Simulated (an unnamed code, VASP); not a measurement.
# MnS in two plane-wave programs

One calculation is typed for both programs; each brings its own data sets and cutoff. How far apart do they land? The start cell is built, not measured: As first built, before any earlier steps moved the atoms: it takes the MnSe structure with some of its atoms replaced by other elements, volume scaled by an estimate. The cell comes out of the VASP series on this material, whose earlier steps may have relaxed, scaled or displaced it; both programs get it as it stands.

Method: plane waves, with VASP 6.6.1 beside it; band structure at r2SCAN, DFT+U and single point at r2SCAN, DFT+U, in the unnamed code.

## Step 1: The starting structure

It takes space group Fm-3m (No. 225, cubic). Conventional cell: a = 5.250 Å, b = 5.250 Å, c = 5.250 Å, α = 90.00°, β = 90.00°, γ = 90.00°. Mn has 6 S at 2.62 Å nearest. S has 6 Mn at 2.62 Å nearest. As first built, before any earlier steps moved the atoms: sites of the MnSe structure (space group 225) filled with other elements, volume scaled by an estimate. Farther neighbours and most contacts between anions are not listed.

## Step 2: unnamed code: band structure, r2SCAN, DFT+U

The unnamed code runs on its default PAW (the set named soft_2) files.

Levels along a path test the potential and the projectors away from the mesh points.

input.yaml reads:

```yaml
crystal:
  lattice:
    - [0.0, 2.6248614302, 2.6248614302]
    - [2.6248614302, 0.0, 2.6248614302]
    - [2.6248614302, 2.6248614302, 0.0]
  atoms:
    - { symbol: Mn, position: [0.0, 0.0, 0.0], spin: 4.593 }
    - { symbol: S, position: [0.5, 0.5, 0.5], spin: 0.099 }
hamiltonian:
  xc: r2scan
  pseudopotentials: { kind: paw }
  hubbard: { sites: [{ species: Mn, l: d, u_eff: 2.0 }] }
magnetization:
  spin_polarized: true
kpoints:
  mp_grid: { grid: [7, 7, 7] }
  band_path:
    path:
      - [0.0, 0.0, 0.0]
      - [0.16667, 0.0, 0.16667]
      - [0.33333, 0.0, 0.33333]
      - [0.5, 0.0, 0.5]
      - [0.5, 0.08333, 0.58333]
      - [0.5, 0.18333, 0.68333]
      - [0.5, 0.25, 0.75]
      - [0.45, 0.3, 0.75]
      - [0.40833, 0.34167, 0.75]
      - [0.35, 0.35, 0.7]
      - [0.225, 0.225, 0.45]
      - [0.075, 0.075, 0.15]
      - [0.03333, 0.03333, 0.03333]
      - [0.23333, 0.23333, 0.23333]
      - [0.4, 0.4, 0.4]
      - [0.51667, 0.46667, 0.51667]
      - [0.55833, 0.38333, 0.55833]
      - [0.60833, 0.28333, 0.60833]
      - [0.60833, 0.25, 0.64167]
      - [0.55833, 0.25, 0.69167]
      - [0.51667, 0.25, 0.73333]
      - [0.5, 0.3, 0.7]
      - [0.5, 0.38333, 0.61667]
      - [0.5, 0.48333, 0.51667]
      - [0.475, 0.475, 0.55]
      - [0.425, 0.425, 0.65]
      - [0.38333, 0.38333, 0.73333]
      - [0.59167, 0.18333, 0.59167]
      - [0.55, 0.1, 0.55]
      - [0.5, 0.0, 0.5]
    npoints: 1
scf:
  occupations: { method: gaussian, width: 0.05 }
  n_extra_bands: 7
output:
  forces: true
  stress: true
  eigenvalues: true
```

Run with:

```sh
dft run input.yaml --threads 2 --pin off --max-ram 4608MiB --backend cpu --events-out ev --progress --plain --runs-dir out
```

Numbers of over 12 decimals in the logs are rounded to 6 here.

Log:

```text
Mn: projections on atomic orbitals take those of the free atom [Ne] 3s2 3p6 3d5 4s2, of charge +0.00 (hamiltonian.pseudopotentials.projection_atoms); the dataset's partial waves leave at most 9.0e-7 of an orbital's norm unspanned inside its sphere
S: projections on atomic orbitals take those of the free atom [Ne] 3s2 3p4, of charge +0.00 (hamiltonian.pseudopotentials.projection_atoms); the dataset's partial waves leave at most 1.6e-7 of an orbital's norm unspanned inside its sphere
scf.n_extra_bands = 7 over 11 filled bands (N_el = 21.0): the run solves 18 bands
Engine: dft, aarch64-unknown-linux-gnu
Pseudopotentials: kind: paw
Pseudopotential: Mn, paw, valence charge 15, recommended cutoff 500 eV (meta_gga), Mn.paw
Pseudopotential: S, paw, valence charge 6, recommended cutoff 500 eV (meta_gga), S.paw
Functional definition: r2SCAN
  parameter k0 = 0.174
  parameter k1 = 0.065
  parameter a1 = 4.9479
  exchange = r2scan_x(k0 = k0, k1 = k1, a1 = a1)
  correlation = r2scan_c
Crystal: 2 atoms, lattice volume = 36.170 Å³
Basis set: ecut = 500 eV, 941 PW (Γ), exchange–correlation on 120×120×120 points (64 copies of the dense FFT grid, shifted against one another)
Bands: 18, of which v1, the nominal top of the filled ones, is band 11 counted from 1 (10 counted from 0)
Symmetry: 48 space group operations
Space group: Fm-3m (ITA 225), of the structure as read, at distance tolerance 3.3e-5 Å
Magnetic group: BNS 225.116 (UNI 1618), of the structure as read, at distance tolerance 3.3e-5 Å
k-points: 20 of 343
Non-local potential: Mn, projectors of the file, l = 0: 3, l = 1: 2, l = 2: 3, l = 3: 1
Non-local potential: S, projectors of the file, l = 0: 2, l = 1: 2, l = 2: 2
PAW form: soft (Blöchl's): semilocal exchange-correlation on the pseudo side does not see the compensation charge
PAW frozen core: Mn, regenerated for the run's functional (the file was generated under x = pbe(κ = 0.804, μ = 0.219515), c = pbe(β = 0.066725))
PAW frozen core: S, regenerated for the run's functional (the file was generated under x = pbe(κ = 0.804, μ = 0.219515), c = pbe(β = 0.066725))
PAW one-centre angular grid: Mn, 590 points (default); XC on 160 Gauss nodes
PAW one-centre angular grid: S, 302 points (default); XC on 160 Gauss nodes
Initial density: superposition of atomic densities (chi_scale 0.1, normalization cell, long waves kept (reshape's long-wave potential 0.00 eV rms))
Starting moments: Σ|m| = 4.692 μB on 2 of 2 sites
Initial wavefunctions: pseudopotential atomic-orbital guess
Functional: x = r2scan, c = r2scan; τ floored in thin density (d = 2e-4 eV/Å³)
SCF iter   1: F=—  HF=-4810.884978 eV  |F-HF|=—  |Δ(HF+E_count)|=         —  Δρ=6.29e-2 (↑6.29e-2 ↓3.07e-2)  dr2=2.11e0  dr2_τ=2.48e-2  dr2_m=1.83e-1  M=4.983 μB ∫|m|=4.983 μB  β_m=1.00  ethr=3.10e-3  ⟨swp⟩=4.6  Hψ=3367  notcnv=0
preconditioner: auto → Kerker (q_TF=auto, 2.492 Å⁻¹)  [metal: Δε(μ)=0.043 eV  Ē_g=11.836 eV  σ=0.050 eV  W_gap=0.39  n_scr=14 (ndim 8)  ℏωp=22.3 eV  f_vac=0.000  D(μ)=0.62/eV (n_scr^D=0)]
spin=Collinear: Kerker preconditioning applied to the charge; magnetization (m = ρ↑ − ρ↓) channel mixes plain (no charge-response kernel on spin).
SCF iter   2: F=—  HF=-4811.099136 eV  |F-HF|=—  |Δ(HF+E_count)|=   2.14e-1  Δρ=2.85e-2 (↑2.85e-2 ↓1.51e-2)  dr2=5.35e-1  dr2_τ=1.05e-2  dr2_m=2.44e-2  M=5.000 μB ∫|m|=5.000 μB  β_m=1.00  ethr=3.10e-3  ⟨swp⟩=2.2  Hψ=1591  notcnv=0  defer=84  κ⁻¹=1.0e0(r=1)
preconditioner: auto → none  [insulator: Δε(μ)=0.682 eV  Ē_g=11.980 eV  σ=0.050 eV  W_gap=1.00  n_scr=14 (ndim 8)  ℏωp=22.3 eV  f_vac=0.000  D(μ)=0.00/eV (n_scr^D=0)  ε∞_Penn≈4.5]
SCF iter   3: F=—  HF=-4811.273188 eV  |F-HF|=—  |Δ(HF+E_count)|=   1.74e-1  Δρ=8.02e-3 (↑8.02e-3 ↓6.46e-3)  dr2=5.00e-2  dr2_τ=1.87e-3  dr2_m=2.61e-3  M=5.000 μB ∫|m|=5.000 μB  β_m=0.30  ethr=2.55e-3  ⟨swp⟩=2.7  Hψ=1135  notcnv=0  defer=84  κ⁻¹=1.5e-2(r=2)
SCF iter   4: F=—  HF=-4811.425231 eV  |F-HF|=—  |Δ(HF+E_count)|=   1.52e-1  Δρ=4.88e-3 (↑4.88e-3 ↓3.11e-3)  dr2=4.94e-3  dr2_τ=1.33e-4  dr2_m=2.55e-3  M=5.000 μB ∫|m|=5.000 μB  β_m=0.30  ethr=2.38e-4  ⟨swp⟩=2.5  Hψ=1451  notcnv=0  defer=84  κ⁻¹=1.1e-3(r=3)
SCF iter   5: F=—  HF=-4811.493684 eV  |F-HF|=—  |Δ(HF+E_count)|=   6.85e-2  Δρ=2.23e-3 (↑1.94e-3 ↓2.23e-3)  dr2=1.31e-4  dr2_τ=5.78e-5  dr2_m=1.40e-3  M=5.000 μB ∫|m|=5.000 μB  β_m=0.30  ethr=2.35e-5  ⟨swp⟩=2.0  Hψ=1272  notcnv=0  defer=84  κ⁻¹=3.9e-6(r=4)
SCF iter   6: F=—  HF=-4811.521953 eV  |F-HF|=—  |Δ(HF+E_count)|=   2.83e-2  Δρ=2.00e-3 (↑2.00e-3 ↓1.85e-3)  dr2=4.11e-4  dr2_τ=3.01e-5  dr2_m=1.10e-3  M=5.000 μB ∫|m|=5.000 μB  β_m=0.30  ethr=6.26e-7  ⟨swp⟩=2.3  Hψ=1240  notcnv=0  defer=84  κ⁻¹=2.2e-6(r=5)
SCF iter   7: F=—  HF=-4811.536090 eV  |F-HF|=—  |Δ(HF+E_count)|=   1.41e-2  Δρ=1.49e-3 (↑1.38e-3 ↓1.49e-3)  dr2=4.13e-5  dr2_τ=1.72e-5  dr2_m=6.76e-4  M=5.000 μB ∫|m|=5.000 μB  β_m=0.30  ethr=6.26e-7  ⟨swp⟩=2.0  Hψ=1210  notcnv=0  defer=84  κ⁻¹=7.4e-8(r=6)
SCF iter   8: F=—  HF=-4811.543270 eV  |F-HF|=—  |Δ(HF+E_count)|=   7.18e-3  Δρ=1.31e-3 (↑1.12e-3 ↓1.31e-3)  dr2=2.32e-4  dr2_τ=1.12e-5  dr2_m=4.59e-4  M=5.000 μB ∫|m|=5.000 μB  β_m=1.20  ethr=1.97e-7  ⟨swp⟩=2.0  Hψ=1136  notcnv=0  defer=84
Mixer restart at iter 8: flushing history
spin-set hold released at iteration 8 (site moments contracting): the magnetisation degrees of freedom join the quasi-Newton model from the next iteration; the mixer history was flushed
SCF iter   9: F=—  HF=-4811.548050 eV  |F-HF|=—  |Δ(HF+E_count)|=   4.78e-3  Δρ=3.06e-4 (↑3.06e-4 ↓2.61e-4)  dr2=9.05e-5  dr2_τ=3.52e-6  dr2_m=1.31e-5  M=5.000 μB ∫|m|=5.000 μB  β_m=1.20  ethr=1.97e-7  ⟨swp⟩=3.0  Hψ=1391  notcnv=0  defer=84  κ⁻¹=1.0e0(r=1)
SCF iter  10: F=—  HF=-4811.549890 eV  |F-HF|=—  |Δ(HF+E_count)|=   1.84e-3  Δρ=1.86e-4 (↑1.86e-4 ↓1.26e-4)  dr2=6.68e-6  dr2_τ=2.03e-7  dr2_m=4.42e-6  M=5.000 μB ∫|m|=5.000 μB  β_m=1.20  ethr=1.97e-7  ⟨swp⟩=2.0  Hψ=1056  notcnv=0  defer=84  κ⁻¹=2.0e-1(r=2)
SCF iter  11: F=—  HF=-4811.550318 eV  |F-HF|=—  |Δ(HF+E_count)|=   4.27e-4  Δρ=1.17e-4 (↑5.66e-5 ↓1.17e-4)  dr2=3.60e-6  dr2_τ=1.97e-7  dr2_m=3.88e-7  M=5.000 μB ∫|m|=5.000 μB  β_m=1.20  ethr=3.18e-8  ⟨swp⟩=2.1  Hψ=996  notcnv=0  defer=84  κ⁻¹=1.8e-2(r=3)
SCF iter  12: F=—  HF=-4811.550724 eV  |F-HF|=—  |Δ(HF+E_count)|=   4.06e-4  Δρ=6.43e-5 (↑4.71e-5 ↓6.43e-5)  dr2=1.41e-6  dr2_τ=7.68e-8  dr2_m=7.93e-8  M=5.000 μB ∫|m|=5.000 μB  β_m=1.20  ethr=1.72e-8  ⟨swp⟩=2.0  Hψ=1040  notcnv=0  defer=84  κ⁻¹=4.2e-3(r=4)
SCF iter  13: F=—  HF=-4811.550879 eV  |F-HF|=—  |Δ(HF+E_count)|=   1.55e-4  Δρ=1.36e-5 (↑1.36e-5 ↓7.32e-6)  dr2=6.34e-8  dr2_τ=1.33e-9  dr2_m=4.39e-9  M=5.000 μB ∫|m|=5.000 μB  β_m=1.20  ethr=4.76e-10  ⟨swp⟩=7.9  Hψ=3839  notcnv=0  κ⁻¹=6.9e-5(r=5)
SCF iter  14: F=—  HF=-4811.550880 eV  |F-HF|=—  |Δ(HF+E_count)|=   4.90e-7  Δρ=6.11e-6 (↑6.11e-6 ↓5.02e-6)  dr2=1.69e-8  dr2_τ=4.86e-10  dr2_m=1.68e-10  M=5.000 μB ∫|m|=5.000 μB  β_m=1.20  ethr=3.02e-10  ⟨swp⟩=3.5  Hψ=2262  notcnv=0  κ⁻¹=2.4e-5(r=6)
SCF iter  15: F=-4811.550880 eV  HF=-4811.550880 eV  |F-HF|=2.37e-8  |Δ(HF+E_count)|=   3.45e-7  Δρ=1.19e-6 (↑1.19e-6 ↓8.98e-7)  dr2=6.71e-10  dr2_τ=7.41e-12  dr2_m=2.01e-11  M=5.000 μB ∫|m|=5.000 μB  ethr=8.07e-11  ⟨swp⟩=3.5  Hψ=2278  notcnv=0
SCF 1 converged in 15 iterations: F = -4811.550880 eV  dr2 = 6.71e-10
  greatest PAW one-centre occupation: 1.005 electrons in one spin orbital (limit 2), on the Mn atom at site 0 (counted from 0), in its partial waves of l = 1
this state was not tested for a lower state beside it, because the mixer in use, unlike msr1, does not test its closes by its own steps (another_mixer; see scf.mixing.algorithm and scf.lower_state_search)
NSCF: frozen V_eff on 30 k-points
SCF converged after 15 iterations
Magnetization: 5.0000 μB (13.0000 up, 8.0000 down)
Absolute magnetization: 5.0000 μB (∫|ρ↑−ρ↓|, with the PAW one-centre terms)
Spin contamination: 0.0115 ħ² per cell (⟨S²⟩ above its minimum at these occupations)
Per-site moments (μB) at R_I (Å): [(4.535692, 1.082755), (0.132663, 1.082755)]
Free energy (F): -4811.550880 eV
Harris-Foulkes:  -4811.550880 eV  (|F-HF|=2.37e-8)
Internal energy: -4811.550880 eV  (E = F + TS)
E sigma→0 (E₀):  -4811.550880 eV
Fermi energy:    10.148667 eV
--- Per-component energies (eV) ---
  E_band       = -332.276592
  E_kinetic    = 405.019199
  E_local      = -2479.202188  (includes V_loc(G=0)·N_el)
  E_nonlocal   = 284.475483
  E_hartree    = 1015.917615
  E_xc         = -198.790614
  E_vxc        = -251.559598  (∫ρ·V_xc dr)
  E_hubbard    = 0.272836  (on-site DFT+U / exact-exchange correction)
  E_vhub       = -4.706653  (the Hubbard potential's part of the band-sum identity)
  E_paw        = -1928.669612  (= ΣΔE_a)
  E_vpaw       = -333.182570  (= ΣTr[D̂ρ^β])
  E_aug_tail   = -0.000004  (compensation charges beyond the density's cutoff)
  E_vtau       = 15.044812  (kinetic-family band-sum trace: ∫τ·v_τ [+ j·A + Jᵃ·Aᵃ] dr)
  E_ewald      = -1910.180786
  E_core_change = -0.392810  (= ΣΔE_core)
  E_smearing   = -0.000000  (= −TS)
  E_closure    = 0.000000  (closes the sum)
  Σ components = -4811.550880   (vs F -4811.550880, Δ=0.00e0)
--- Forces (eV/Å), atoms counted from 1 ---
  atom   1  Mn    -0.00000000     0.00000000     0.00000000
  atom   2  S      0.00000000    -0.00000000    -0.00000000
  max |Σ_I F_I| component: 3.02e-30 eV/Å
--- Stress (GPa, compression-positive) ---
        0.675150      -0.000000       0.000000
       -0.000000       0.675150       0.000000
        0.000000      -0.000000       0.675150
  P = ⅓ Tr σ = 0.6752 GPa (6.752 kbar)
--- Band table (eV; the first three rows and the last of 40) ---
  k-point 0 ↑: bands = [... 7 lower, 4.7906, 4.8723, 4.8723, 8.0543, 8.0543, 8.0543, 11.9176, 18.6781, ... 3 higher]
  k-point 1 ↑: bands = [... 7 lower, 4.6147, 4.8789, 4.8789, 7.0264, 8.3892, 8.3892, 13.0393, 17.4617, ... 3 higher]
  k-point 2 ↑: bands = [... 7 lower, 4.1681, 5.0514, 5.0514, 6.0630, 9.0576, 9.0576, 13.7376, 16.8858, ... 3 higher]
  k-point 19 ↓: bands = [... 7 lower, 6.3092, 12.2878, 12.7613, 12.9201, 13.1620, 13.3567, 16.0059, 17.8506, ... 3 higher]
Occupation matrices written to <dir>
```

Wall time 6.2 s (2 threads of Arm Neoverse V2, shared host); peak memory 0.43 GiB; 11 s of CPU time.

(Continued in part 2 of 2.)

[Lines on the potential files, build, host, timing and source positions are cut from VASP's logs without a mark.]

[Logs are printed without paths, hosts, clocks, repeated set-up lines and the standing remarks that a program may print on its own settings, such as how far it seeks lower states.]

[Hosts, paths, dates, database ids (printed as entryN), source tags and the programs' standing remarks are cut or masked in the printed files.]
